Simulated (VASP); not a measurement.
# CdF2: NMR shieldings, part 2 of 3

Wanted: the shieldings and field gradients at the nuclei of CdF2. The cell is of the fluorite type, one of the forms listed for this formula. The start is a cell from a database of measured crystal structures.

VASP 6.6.1, plane waves and PAW; the level of theory is named at each step.

So far. Step 2 (Ground state): The cell has a gap of 3.09 eV on this mesh and a pressure of +6.2 GPa, which holds the misfit of the given cell and coordinates with this functional, and any error of cutoff, mesh and data sets. Spin-orbit coupling is left out, which can shift or reorder these edges.

**3. Shielding tensors**

This step: chemical shifts by linear response (GIPAW), PBE; plane waves and PAW (Cd, F) (VASP 6.6.1).

LCHIMAG computes the induced currents by linear response. It needs tightly converged orbitals and a cutoff well above the default; LEFG adds the field gradients at no cost.

Input file INCAR:

```
SYSTEM = CdF2
PREC = Accurate
ENCUT = 560
EDIFF = 1E-09
NELM = 100
ISMEAR = 0
SIGMA = 0.01
LREAL = .FALSE.
ALGO = Normal
GGA = PE
NBANDS = 19
LWAVE = .FALSE.
LCHARG = .FALSE.
KPAR = 2
LCHIMAG = .TRUE.
LEFG = .TRUE.
DQ = 0.001
ICHIBARE = 1
LNMR_SYM_RED = .TRUE.
```

Input file POSCAR:

```
CdF2
1.0
    0.0000000000      2.6940000000      2.6940000000
    2.6940000000      0.0000000000      2.6940000000
    2.6940000000      2.6940000000      0.0000000000
Cd F
1 2
Direct
    0.0000000000      0.0000000000      0.0000000000
    0.7500000000      0.7500000000      0.7500000000
    0.2500000000      0.2500000000      0.2500000000
```

Input file KPOINTS:

```
Automatic mesh
0
Gamma
8 8 8
0 0 0
```

The projector-augmented-wave data sets are Cd and F (PBE family, release 64).

On the command line:

```sh
mpirun -np 2 vasp_std
```

What it wrote:

```text
[... set-up lines as in an earlier step ...]
 entering main loop
       N       E                     dE             d eps       ncg     rms          rms(c)
DAV:   1     0.207213264230E+03    0.20721E+03   -0.16388E+04  1126   0.148E+03
DAV:   2    -0.324353454005E+01   -0.21046E+03   -0.20353E+03  1212   0.369E+02
DAV:   3    -0.125220159351E+02   -0.92785E+01   -0.92477E+01  1218   0.844E+01
DAV:   4    -0.125664384451E+02   -0.44423E-01   -0.44418E-01  1180   0.591E+00
DAV:   5    -0.125665993454E+02   -0.16090E-03   -0.16090E-03  1204   0.329E-01    0.103E+01
DAV:   6    -0.108293631882E+02    0.17372E+01   -0.43551E+00  1375   0.393E+01    0.740E+00
DAV:   7    -0.108753383508E+02   -0.45975E-01   -0.89781E-01  1117   0.900E+00    0.427E+00
DAV:   8    -0.108687973284E+02    0.65410E-02   -0.14600E-01  1120   0.372E+00    0.717E-01
DAV:   9    -0.108596242284E+02    0.91731E-02   -0.37138E-02  1309   0.242E+00    0.886E-02
DAV:  10    -0.108602077349E+02   -0.58351E-03   -0.31003E-03  1144   0.637E-01    0.120E-01
DAV:  11    -0.108603029367E+02   -0.95202E-04   -0.13911E-04  1180   0.130E-01    0.385E-02
DAV:  12    -0.108603264895E+02   -0.23553E-04   -0.45204E-05  1117   0.602E-02    0.189E-02
DAV:  13    -0.108603285082E+02   -0.20186E-05   -0.73034E-06  1144   0.226E-02    0.319E-03
DAV:  14    -0.108603282806E+02    0.22758E-06   -0.53612E-07  1174   0.930E-03    0.953E-04
DAV:  15    -0.108603283139E+02   -0.33327E-07   -0.76726E-08  1207   0.264E-03    0.347E-04
DAV:  16    -0.108603283181E+02   -0.42064E-08   -0.20403E-09  1074   0.485E-04    0.115E-04
DAV:  17    -0.108603283221E+02   -0.39740E-08   -0.10506E-10   668   0.166E-04    0.412E-05
DAV:  18    -0.108603283228E+02   -0.70895E-09   -0.20558E-11   599   0.407E-05
ion   1
     0.0000000    -0.0000000    -0.0000000    -0.0000000     0.0000000     0.0000000
     0.0000561    -0.0000000    -0.0000000    -0.0000000     0.0000000     0.0000000
     0.0000772    -0.0000000    -0.0000000    -0.0000000     0.0000000     0.0000000
     0.0001064    -0.0000000    -0.0000000    -0.0000000     0.0000000     0.0000000
     0.0001465    -0.0000000    -0.0000000    -0.0000000     0.0000000     0.0000000

     0.0000000    -0.0000000    -0.0000000    -0.0000000     0.0000000     0.0000000
     0.0000561    -0.0000000    -0.0000000    -0.0000000     0.0000000     0.0000000
     0.0000772    -0.0000000    -0.0000000    -0.0000000     0.0000000     0.0000000
     0.0001064    -0.0000000    -0.0000000    -0.0000000     0.0000000     0.0000000
     0.0001465    -0.0000000    -0.0000000    -0.0000000     0.0000000     0.0000000

ion   2
     0.0000000     0.0000000     0.0000000    -0.0000000    -0.0000000     0.0000000
     0.0000310     0.0000000     0.0000000    -0.0000000    -0.0000000     0.0000000
     0.0000427     0.0000000     0.0000000    -0.0000000    -0.0000000     0.0000000
     0.0000588     0.0000000     0.0000000    -0.0000000    -0.0000000     0.0000000
     0.0000810     0.0000000     0.0000000    -0.0000000    -0.0000000     0.0000000

     0.0000000     0.0000000     0.0000000    -0.0000000    -0.0000000     0.0000000
     0.0000310     0.0000000     0.0000000    -0.0000000    -0.0000000     0.0000000
     0.0000427     0.0000000     0.0000000    -0.0000000    -0.0000000     0.0000000
     0.0000588     0.0000000     0.0000000    -0.0000000    -0.0000000     0.0000000
     0.0000810     0.0000000     0.0000000    -0.0000000    -0.0000000     0.0000000

ion   3
     0.0000000     0.0000000     0.0000000     0.0000000     0.0000000    -0.0000000
     0.0000310     0.0000000     0.0000000     0.0000000     0.0000000    -0.0000000
     0.0000427     0.0000000     0.0000000     0.0000000     0.0000000    -0.0000000
     0.0000588     0.0000000     0.0000000     0.0000000     0.0000000    -0.0000000
     0.0000810     0.0000000     0.0000000     0.0000000     0.0000000    -0.0000000

     0.0000000     0.0000000     0.0000000     0.0000000     0.0000000    -0.0000000
     0.0000310     0.0000000     0.0000000     0.0000000     0.0000000    -0.0000000
     0.0000427     0.0000000     0.0000000     0.0000000     0.0000000    -0.0000000
     0.0000588     0.0000000     0.0000000     0.0000000     0.0000000    -0.0000000
     0.0000810     0.0000000     0.0000000     0.0000000     0.0000000    -0.0000000

   1 F= -.10860328E+02 E0= -.10860328E+02  d E =-.254064E-29
DAV:   1    -0.180141113715E+03   -0.18014E+03    0.00000E+00     0   0.000E+00
DAV:   2    -0.180141113715E+03    0.00000E+00    0.00000E+00     0   0.000E+00
BDIR= 1  IDIR= 2  IQ= -1
DAV:   1    -0.360277518882E+03   -0.36028E+03   -0.33639E-02  1159   0.126E+00
DAV:   2    -0.360277600076E+03   -0.81194E-04   -0.81194E-04  1141   0.214E-01
DAV:   3    -0.360277600198E+03   -0.12192E-06   -0.12186E-06  1231   0.995E-03
DAV:   4    -0.360277600198E+03   -0.29644E-09   -0.36776E-09  1166   0.491E-04
       N       E                     dE             d eps       ncg     rms
RMM:   1    -0.955019175196E+02   -0.95502E+02   -0.93048E+01  1762   0.612E+01
RMM:   2    -0.972843208272E+02   -0.17824E+01   -0.51313E+00  2060   0.884E+00
RMM:   3    -0.973868007445E+02   -0.10248E+00   -0.12469E-01  2066   0.119E+00
RMM:   4    -0.973919173565E+02   -0.51166E-02   -0.13097E-02  2106   0.259E-01
RMM:   5    -0.973922567557E+02   -0.33940E-03   -0.41511E-04  2085   0.518E-02
RMM:   6    -0.973922761538E+02   -0.19398E-04   -0.52961E-05  1996   0.135E-02
RMM:   7    -0.973922781716E+02   -0.20178E-05   -0.26274E-06  1733   0.320E-03
RMM:   8    -0.973922782984E+02   -0.12680E-06   -0.34869E-07  1541   0.874E-04
RMM:   9    -0.973922783106E+02   -0.12114E-07   -0.22739E-08  1215   0.239E-04
RMM:  10    -0.973922783115E+02   -0.91579E-09   -0.18352E-09  1015   0.911E-05
BDIR= 1  IDIR= 2  IQ=  0
DAV:   1    -0.360282266072E+03   -0.36028E+03   -0.33058E-12   566   0.246E-05
DAV:   2    -0.360282266072E+03    0.13983E-10   -0.12479E-12   557   0.775E-06
       N       E                     dE             d eps       ncg     rms
RMM:   1    -0.955186442629E+02   -0.95519E+02   -0.93125E+01  1760   0.612E+01
RMM:   2    -0.973069820669E+02   -0.17883E+01   -0.51535E+00  2057   0.885E+00
RMM:   3    -0.974101484405E+02   -0.10317E+00   -0.12530E-01  2068   0.119E+00
RMM:   4    -0.974152977996E+02   -0.51494E-02   -0.13190E-02  2080   0.260E-01
RMM:   5    -0.974156390148E+02   -0.34122E-03   -0.41607E-04  2070   0.518E-02
RMM:   6    -0.974156585148E+02   -0.19500E-04   -0.53236E-05  1918   0.134E-02
RMM:   7    -0.974156605488E+02   -0.20340E-05   -0.26253E-06  1596   0.317E-03
RMM:   8    -0.974156606761E+02   -0.12724E-06   -0.35327E-07  1434   0.871E-04
[...]
RLQ:  10    -0.533815943975E+01   -0.12374E-09   -0.20827E-10   634   0.630E-05
BDIR= 3  IDIR= 1  IQ= -1
DAV:   1    -0.360283301398E+03   -0.36028E+03   -0.34167E-02  1177   0.126E+00
DAV:   2    -0.360283386612E+03   -0.85214E-04   -0.85214E-04  1126   0.221E-01
DAV:   3    -0.360283386739E+03   -0.12709E-06   -0.12707E-06  1230   0.103E-02
DAV:   4    -0.360283386740E+03   -0.41177E-09   -0.40944E-09  1165   0.514E-04
       N       E                     dE             d eps       ncg     rms
RMM:   1    -0.965753605127E+02   -0.96575E+02   -0.96424E+01  1838   0.611E+01
RMM:   2    -0.989094490339E+02   -0.23341E+01   -0.69945E+00  2097   0.997E+00
RMM:   3    -0.990328018866E+02   -0.12335E+00   -0.14735E-01  2103   0.147E+00
RMM:   4    -0.990387585269E+02   -0.59566E-02   -0.14834E-02  2158   0.327E-01
RMM:   5    -0.990391328147E+02   -0.37429E-03   -0.50985E-04  2136   0.666E-02
RMM:   6    -0.990391571915E+02   -0.24377E-04   -0.54352E-05  2084   0.172E-02
RMM:   7    -0.990391598677E+02   -0.26762E-05   -0.46225E-06  1876   0.436E-03
RMM:   8    -0.990391601269E+02   -0.25919E-06   -0.53373E-07  1747   0.124E-03
RMM:   9    -0.990391601598E+02   -0.32862E-07   -0.60611E-08  1384   0.357E-04
RMM:  10    -0.990391601633E+02   -0.35962E-08   -0.70366E-09  1135   0.135E-04
RMM:  11    -0.990391601638E+02   -0.48300E-09   -0.90487E-10  1026   0.728E-05
BDIR= 3  IDIR= 1  IQ=  0
DAV:   1    -0.360282266072E+03   -0.36028E+03   -0.31658E-12   566   0.246E-05
DAV:   2    -0.360282266072E+03    0.25466E-10   -0.11476E-12   557   0.775E-06
       N       E                     dE             d eps       ncg     rms
RMM:   1    -0.965835116676E+02   -0.96584E+02   -0.96438E+01  1837   0.611E+01
RMM:   2    -0.989202417547E+02   -0.23367E+01   -0.70064E+00  2095   0.997E+00
RMM:   3    -0.990438215872E+02   -0.12358E+00   -0.14763E-01  2099   0.147E+00
RMM:   4    -0.990498001791E+02   -0.59786E-02   -0.14921E-02  2143   0.327E-01
RMM:   5    -0.990501732420E+02   -0.37306E-03   -0.51031E-04  2103   0.661E-02
RMM:   6    -0.990501974510E+02   -0.24209E-04   -0.53403E-05  2025   0.169E-02
RMM:   7    -0.990502001315E+02   -0.26805E-05   -0.46612E-06  1788   0.436E-03
RMM:   8    -0.990502003930E+02   -0.26156E-06   -0.53940E-07  1677   0.124E-03
RMM:   9    -0.990502004261E+02   -0.33053E-07   -0.61057E-08  1336   0.357E-04
RMM:  10    -0.990502004297E+02   -0.36168E-08   -0.70723E-09  1080   0.135E-04
RMM:  11    -0.990502004302E+02   -0.48551E-09   -0.91162E-10   956   0.730E-05
BDIR= 3  IDIR= 1  IQ=  1
DAV:   1    -0.360281177546E+03   -0.36028E+03   -0.34179E-02  1174   0.126E+00
DAV:   2    -0.360281262773E+03   -0.85228E-04   -0.85228E-04  1126   0.221E-01
DAV:   3    -0.360281262899E+03   -0.12603E-06   -0.12602E-06  1238   0.103E-02
DAV:   4    -0.360281262900E+03   -0.38682E-09   -0.38987E-09  1168   0.500E-04
       N       E                     dE             d eps       ncg     rms
RMM:   1    -0.965895486326E+02   -0.96590E+02   -0.96465E+01  1837   0.611E+01
RMM:   2    -0.989302035756E+02   -0.23407E+01   -0.70202E+00  2095   0.997E+00
RMM:   3    -0.990541170313E+02   -0.12391E+00   -0.14800E-01  2098   0.148E+00
RMM:   4    -0.990601184668E+02   -0.60014E-02   -0.14987E-02  2160   0.327E-01
RMM:   5    -0.990604930975E+02   -0.37463E-03   -0.51350E-04  2136   0.663E-02
RMM:   6    -0.990605174548E+02   -0.24357E-04   -0.53764E-05  2082   0.170E-02
RMM:   7    -0.990605201548E+02   -0.27000E-05   -0.47098E-06  1873   0.439E-03
RMM:   8    -0.990605204191E+02   -0.26431E-06   -0.54608E-07  1738   0.125E-03
RMM:   9    -0.990605204524E+02   -0.33344E-07   -0.61717E-08  1374   0.359E-04
RMM:  10    -0.990605204561E+02   -0.36535E-08   -0.71606E-09  1131   0.136E-04
RMM:  11    -0.990605204565E+02   -0.48952E-09   -0.92103E-10  1007   0.732E-05
BDIR= 3  IDIR= 2  IQ= -1
DAV:   1    -0.360277518882E+03   -0.36028E+03   -0.33639E-02  1159   0.126E+00
DAV:   2    -0.360277600076E+03   -0.81194E-04   -0.81194E-04  1141   0.214E-01
DAV:   3    -0.360277600198E+03   -0.12199E-06   -0.12186E-06  1231   0.995E-03
DAV:   4    -0.360277600198E+03   -0.30866E-09   -0.36780E-09  1166   0.491E-04
       N       E                     dE             d eps       ncg     rms
RMM:   1    -0.977637728533E+02   -0.97764E+02   -0.10219E+02  1799   0.615E+01
RMM:   2    -0.100274354825E+03   -0.25106E+01   -0.74984E+00  2061   0.995E+00
RMM:   3    -0.100429431903E+03   -0.15508E+00   -0.19658E-01  2062   0.151E+00
RMM:   4    -0.100436405724E+03   -0.69738E-02   -0.16920E-02  2130   0.328E-01
RMM:   5    -0.100436789111E+03   -0.38339E-03   -0.46112E-04  2092   0.649E-02
RMM:   6    -0.100436808717E+03   -0.19606E-04   -0.53541E-05  2043   0.161E-02
RMM:   7    -0.100436810621E+03   -0.19040E-05   -0.23293E-06  1801   0.370E-03
RMM:   8    -0.100436810732E+03   -0.11016E-06   -0.30440E-07  1681   0.988E-04
RMM:   9    -0.100436810743E+03   -0.11209E-07   -0.16382E-08  1315   0.249E-04
RMM:  10    -0.100436810744E+03   -0.81263E-09   -0.18757E-09  1060   0.965E-05
BDIR= 3  IDIR= 2  IQ=  0
DAV:   1    -0.360282266072E+03   -0.36028E+03   -0.29887E-12   566   0.246E-05
DAV:   2    -0.360282266072E+03   -0.37858E-10   -0.13869E-12   557   0.775E-06
       N       E                     dE             d eps       ncg     rms
RMM:   1    -0.977454296400E+02   -0.97745E+02   -0.10212E+02  1800   0.615E+01
RMM:   2    -0.100248062244E+03   -0.25026E+01   -0.74715E+00  2064   0.995E+00
RMM:   3    -0.100402141836E+03   -0.15408E+00   -0.19526E-01  2065   0.151E+00
RMM:   4    -0.100409063506E+03   -0.69217E-02   -0.16797E-02  2116   0.328E-01
RMM:   5    -0.100409444390E+03   -0.38088E-03   -0.45711E-04  2075   0.647E-02
RMM:   6    -0.100409463797E+03   -0.19406E-04   -0.53027E-05  1993   0.160E-02
RMM:   7    -0.100409465677E+03   -0.18804E-05   -0.22885E-06  1726   0.368E-03
RMM:   8    -0.100409465784E+03   -0.10701E-06   -0.29575E-07  1628   0.974E-04
RMM:   9    -0.100409465795E+03   -0.10910E-07   -0.15863E-08  1284   0.244E-04
RMM:  10    -0.100409465796E+03   -0.78222E-09   -0.18096E-09  1028   0.950E-05
BDIR= 3  IDIR= 2  IQ=  1
DAV:   1    -0.360286870422E+03   -0.36029E+03   -0.33624E-02  1162   0.126E+00
DAV:   2    -0.360286951644E+03   -0.81223E-04   -0.81223E-04  1138   0.214E-01
DAV:   3    -0.360286951767E+03   -0.12265E-06   -0.12266E-06  1228   0.996E-03
DAV:   4    -0.360286951767E+03   -0.37744E-09   -0.37812E-09  1157   0.501E-04
       N       E                     dE             d eps       ncg     rms
RMM:   1    -0.977270538189E+02   -0.97727E+02   -0.10203E+02  1801   0.615E+01
RMM:   2    -0.100221259937E+03   -0.24942E+01   -0.74419E+00  2067   0.994E+00
RMM:   3    -0.100374208787E+03   -0.15295E+00   -0.19388E-01  2069   0.151E+00
RMM:   4    -0.100381076123E+03   -0.68673E-02   -0.16665E-02  2131   0.327E-01
RMM:   5    -0.100381454095E+03   -0.37797E-03   -0.45258E-04  2096   0.644E-02
RMM:   6    -0.100381473324E+03   -0.19229E-04   -0.52564E-05  2034   0.160E-02
RMM:   7    -0.100381475182E+03   -0.18582E-05   -0.22473E-06  1815   0.367E-03
RMM:   8    -0.100381475286E+03   -0.10433E-06   -0.28773E-07  1679   0.968E-04
RMM:   9    -0.100381475297E+03   -0.10678E-07   -0.15474E-08  1318   0.243E-04
RMM:  10    -0.100381475298E+03   -0.76209E-09   -0.17627E-09  1066   0.949E-05
       N       E                     dE             d eps       ncg     rms
RLQ:   1    -0.485315405039E+01   -0.48532E+01   -0.12512E+01  1444   0.336E+01
RLQ:   2    -0.502942778464E+01   -0.17627E+00   -0.32658E-01  1835   0.202E+00
RLQ:   3    -0.503546350055E+01   -0.60357E-02   -0.78883E-03  1798   0.284E-01
RLQ:   4    -0.503575392071E+01   -0.29042E-03   -0.63554E-04  1824   0.556E-02
RLQ:   5    -0.503577584028E+01   -0.21920E-04   -0.32262E-05  1671   0.126E-02
RLQ:   6    -0.503577729483E+01   -0.14545E-05   -0.30702E-06  1324   0.310E-03
RLQ:   7    -0.503577746217E+01   -0.16734E-06   -0.25835E-07  1128   0.822E-04
RLQ:   8    -0.503577747553E+01   -0.13359E-07   -0.29188E-08   905   0.242E-04
RLQ:   9    -0.503577747702E+01   -0.14963E-08   -0.24892E-09   727   0.955E-05
RLQ:  10    -0.503577747716E+01   -0.13398E-09   -0.25169E-10   621   0.586E-05
```

The job ended after 7.1 min (2 MPI ranks of AMD EPYC 7R43, shared host; peak memory 0.47 GiB).

OUTCAR, selected parts (step 3):

```text
The static configuration has the point symmetry O_h .

 Found     29 irreducible k-points:

   k-points           NKPTS =     29   k-points in BZ     NKDIM =     29   number of bands    NBANDS=     19

   dimension x,y,z NGX =    30 NGY =   30 NGZ =   30
   dimension x,y,z NGXF=    60 NGYF=   60 NGZF=   60

   ENCUT  =  560.0 eV  41.16 Ry    6.42 a.u.   7.35  7.35  7.35*2*pi/ulx,y,z

   NELECT =      26.0000    total number of electrons

  Total        1.5095999      1.5095999      1.5095999      0.0000000     -0.0000000     -0.0000000
  in kB       61.8514201     61.8514201     61.8514201      0.0000000     -0.0000000     -0.0000000
  external PRESSURE =      61.8514201 kB  Pullay stress =       0.0000000 kB

  energy-cutoff  :      560.00
  volume of cell :       39.10
      direct lattice vectors                 reciprocal lattice vectors
     0.000000000  2.694000000  2.694000000    -0.185597624  0.185597624  0.185597624
     2.694000000  0.000000000  2.694000000     0.185597624 -0.185597624  0.185597624
     2.694000000  2.694000000  0.000000000     0.185597624  0.185597624 -0.185597624

 POSITION                                       TOTAL-FORCE (eV/Angst)
 -----------------------------------------------------------------------------------
      0.00000      0.00000      0.00000         0.000000     -0.000000     -0.000000
      4.04100      4.04100      4.04100         0.000000      0.000000     -0.000000
      1.34700      1.34700      1.34700        -0.000000     -0.000000      0.000000
 -----------------------------------------------------------------------------------
    total drift:                                0.000000     -0.000000      0.000000

 Electric field gradients after diagonalization (V/A^2)
 (convention: |V_zz| > |V_xx| > |V_yy|)
----------------------------------------------------------------------
 ion       V_xx      V_yy      V_zz     asymmetry (V_yy - V_xx)/ V_zz
----------------------------------------------------------------------
   1      -0.001    -0.001     0.003       0.000
   2       0.004     0.004    -0.008       0.000
   3       0.004     0.004    -0.008       0.000
----------------------------------------------------------------------

  ORBITAL MAGNETIC SUSCEPTIBILITY, excluding core contribution
 -------------------------------------------------------------
  Approximate magnetic susceptibility, pGv (10^-6 cm^3/mole)
     1        -26.798738         -0.000000          0.000000
     2         -0.000000        -26.798738          0.000000
     3          0.000000          0.000000        -26.798738
 -------------------------------------------------------------
  Approximate magnetic susceptibility, vGv (10^-6 cm^3/mole)
     1        -24.834606          0.000000         -0.000000
     2          0.000000        -24.834606          0.000000
     3         -0.000000          0.000000        -24.834606

  CSA tensor (J. Mason, Solid State Nucl. Magn. Reson. 2, 285 (1993))
  for chemical shielding  (including the isotropic core contribution)

  BDIR labels direction of applied magnetic field (i.e. B0)
  For BDIR==1, B0 along x-axis, etc.
  Induced field listed along cartesian directions for each BDIR
 ------------------------------------------------------------------------------------------
                 EXCLUDING G=0 CONTRIBUTION              INCLUDING G=0 CONTRIBUTION
 ------------------------------------------------------------------------------------------
  ion  BDIR            X           Y           Z                X           Y           Z
          (   iso_shield        span        skew ) (   iso_shield        span        skew )
 ------------------------------------------------------------------------------------------
    1     1    3952.2807      0.0000      0.0000        3964.8793      0.0000      0.0000
          2       0.0000   3952.2807      0.0000           0.0000   3964.8793      0.0000
          3       0.0000      0.0000   3952.2807           0.0000      0.0000   3964.8793
          (    3952.2807      0.0000      0.0000 ) (    3964.8793      0.0000      0.0000 )

    2     1     334.5865     -0.0000     -0.0000         347.1851     -0.0000     -0.0000
          2       0.0000    334.5865      0.0000           0.0000    347.1851      0.0000
          3       0.0000      0.0000    334.5865           0.0000      0.0000    347.1851
          (     334.5865      0.0000      0.0000 ) (     347.1851      0.0000      0.0000 )

    3     1     334.5865     -0.0000      0.0000         347.1851     -0.0000      0.0000
          2       0.0000    334.5865      0.0000           0.0000    347.1851      0.0000
          3      -0.0000      0.0000    334.5865          -0.0000      0.0000    347.1851
          (     334.5865      0.0000      0.0000 ) (     347.1851      0.0000      0.0000 )
 ------------------------------------------------------------------------------------------

[... 3 parts as in an earlier step ...]

[... 2 further parts left out ...]
```

Numbers from this step:

```
Fermi energy      : -1.236 eV
pressure          : 6.185 GPa
gap on the k-mesh : 3.068 eV
```

Valence and core; the G = 0 term is that of a spherical sample. NMR shielding, by row:

```
atom  isotropic shielding (ppm)  span (ppm)  skew  isotropic shielding without the G = 0 term (ppm)
 Cd1                       3965           0     -                                              3952
  F2                      347.2           0     -                                             334.6
  F3                      347.2           0     -                                             334.6
```

Electric field gradients, by row:

```
atom  Vxx (V/Å²)  Vyy (V/Å²)  Vzz (V/Å²)  asymmetry
 Cd1      -0.001      -0.001       0.003          -
  F2       0.004       0.004      -0.008          -
  F3       0.004       0.004      -0.008          -
```

(Continued in part 3 of 3.)

[Lines on the potential files, build, host, timing and source positions are cut from VASP's logs without a mark.]

[Logs are printed without paths, hosts, clocks, repeated set-up lines and the standing remarks that a program may print on its own settings, such as how far it seeks lower states.]

[Hosts, paths, dates, database ids (printed as entryN), source tags and the programs' standing remarks are cut or masked in the printed files.]
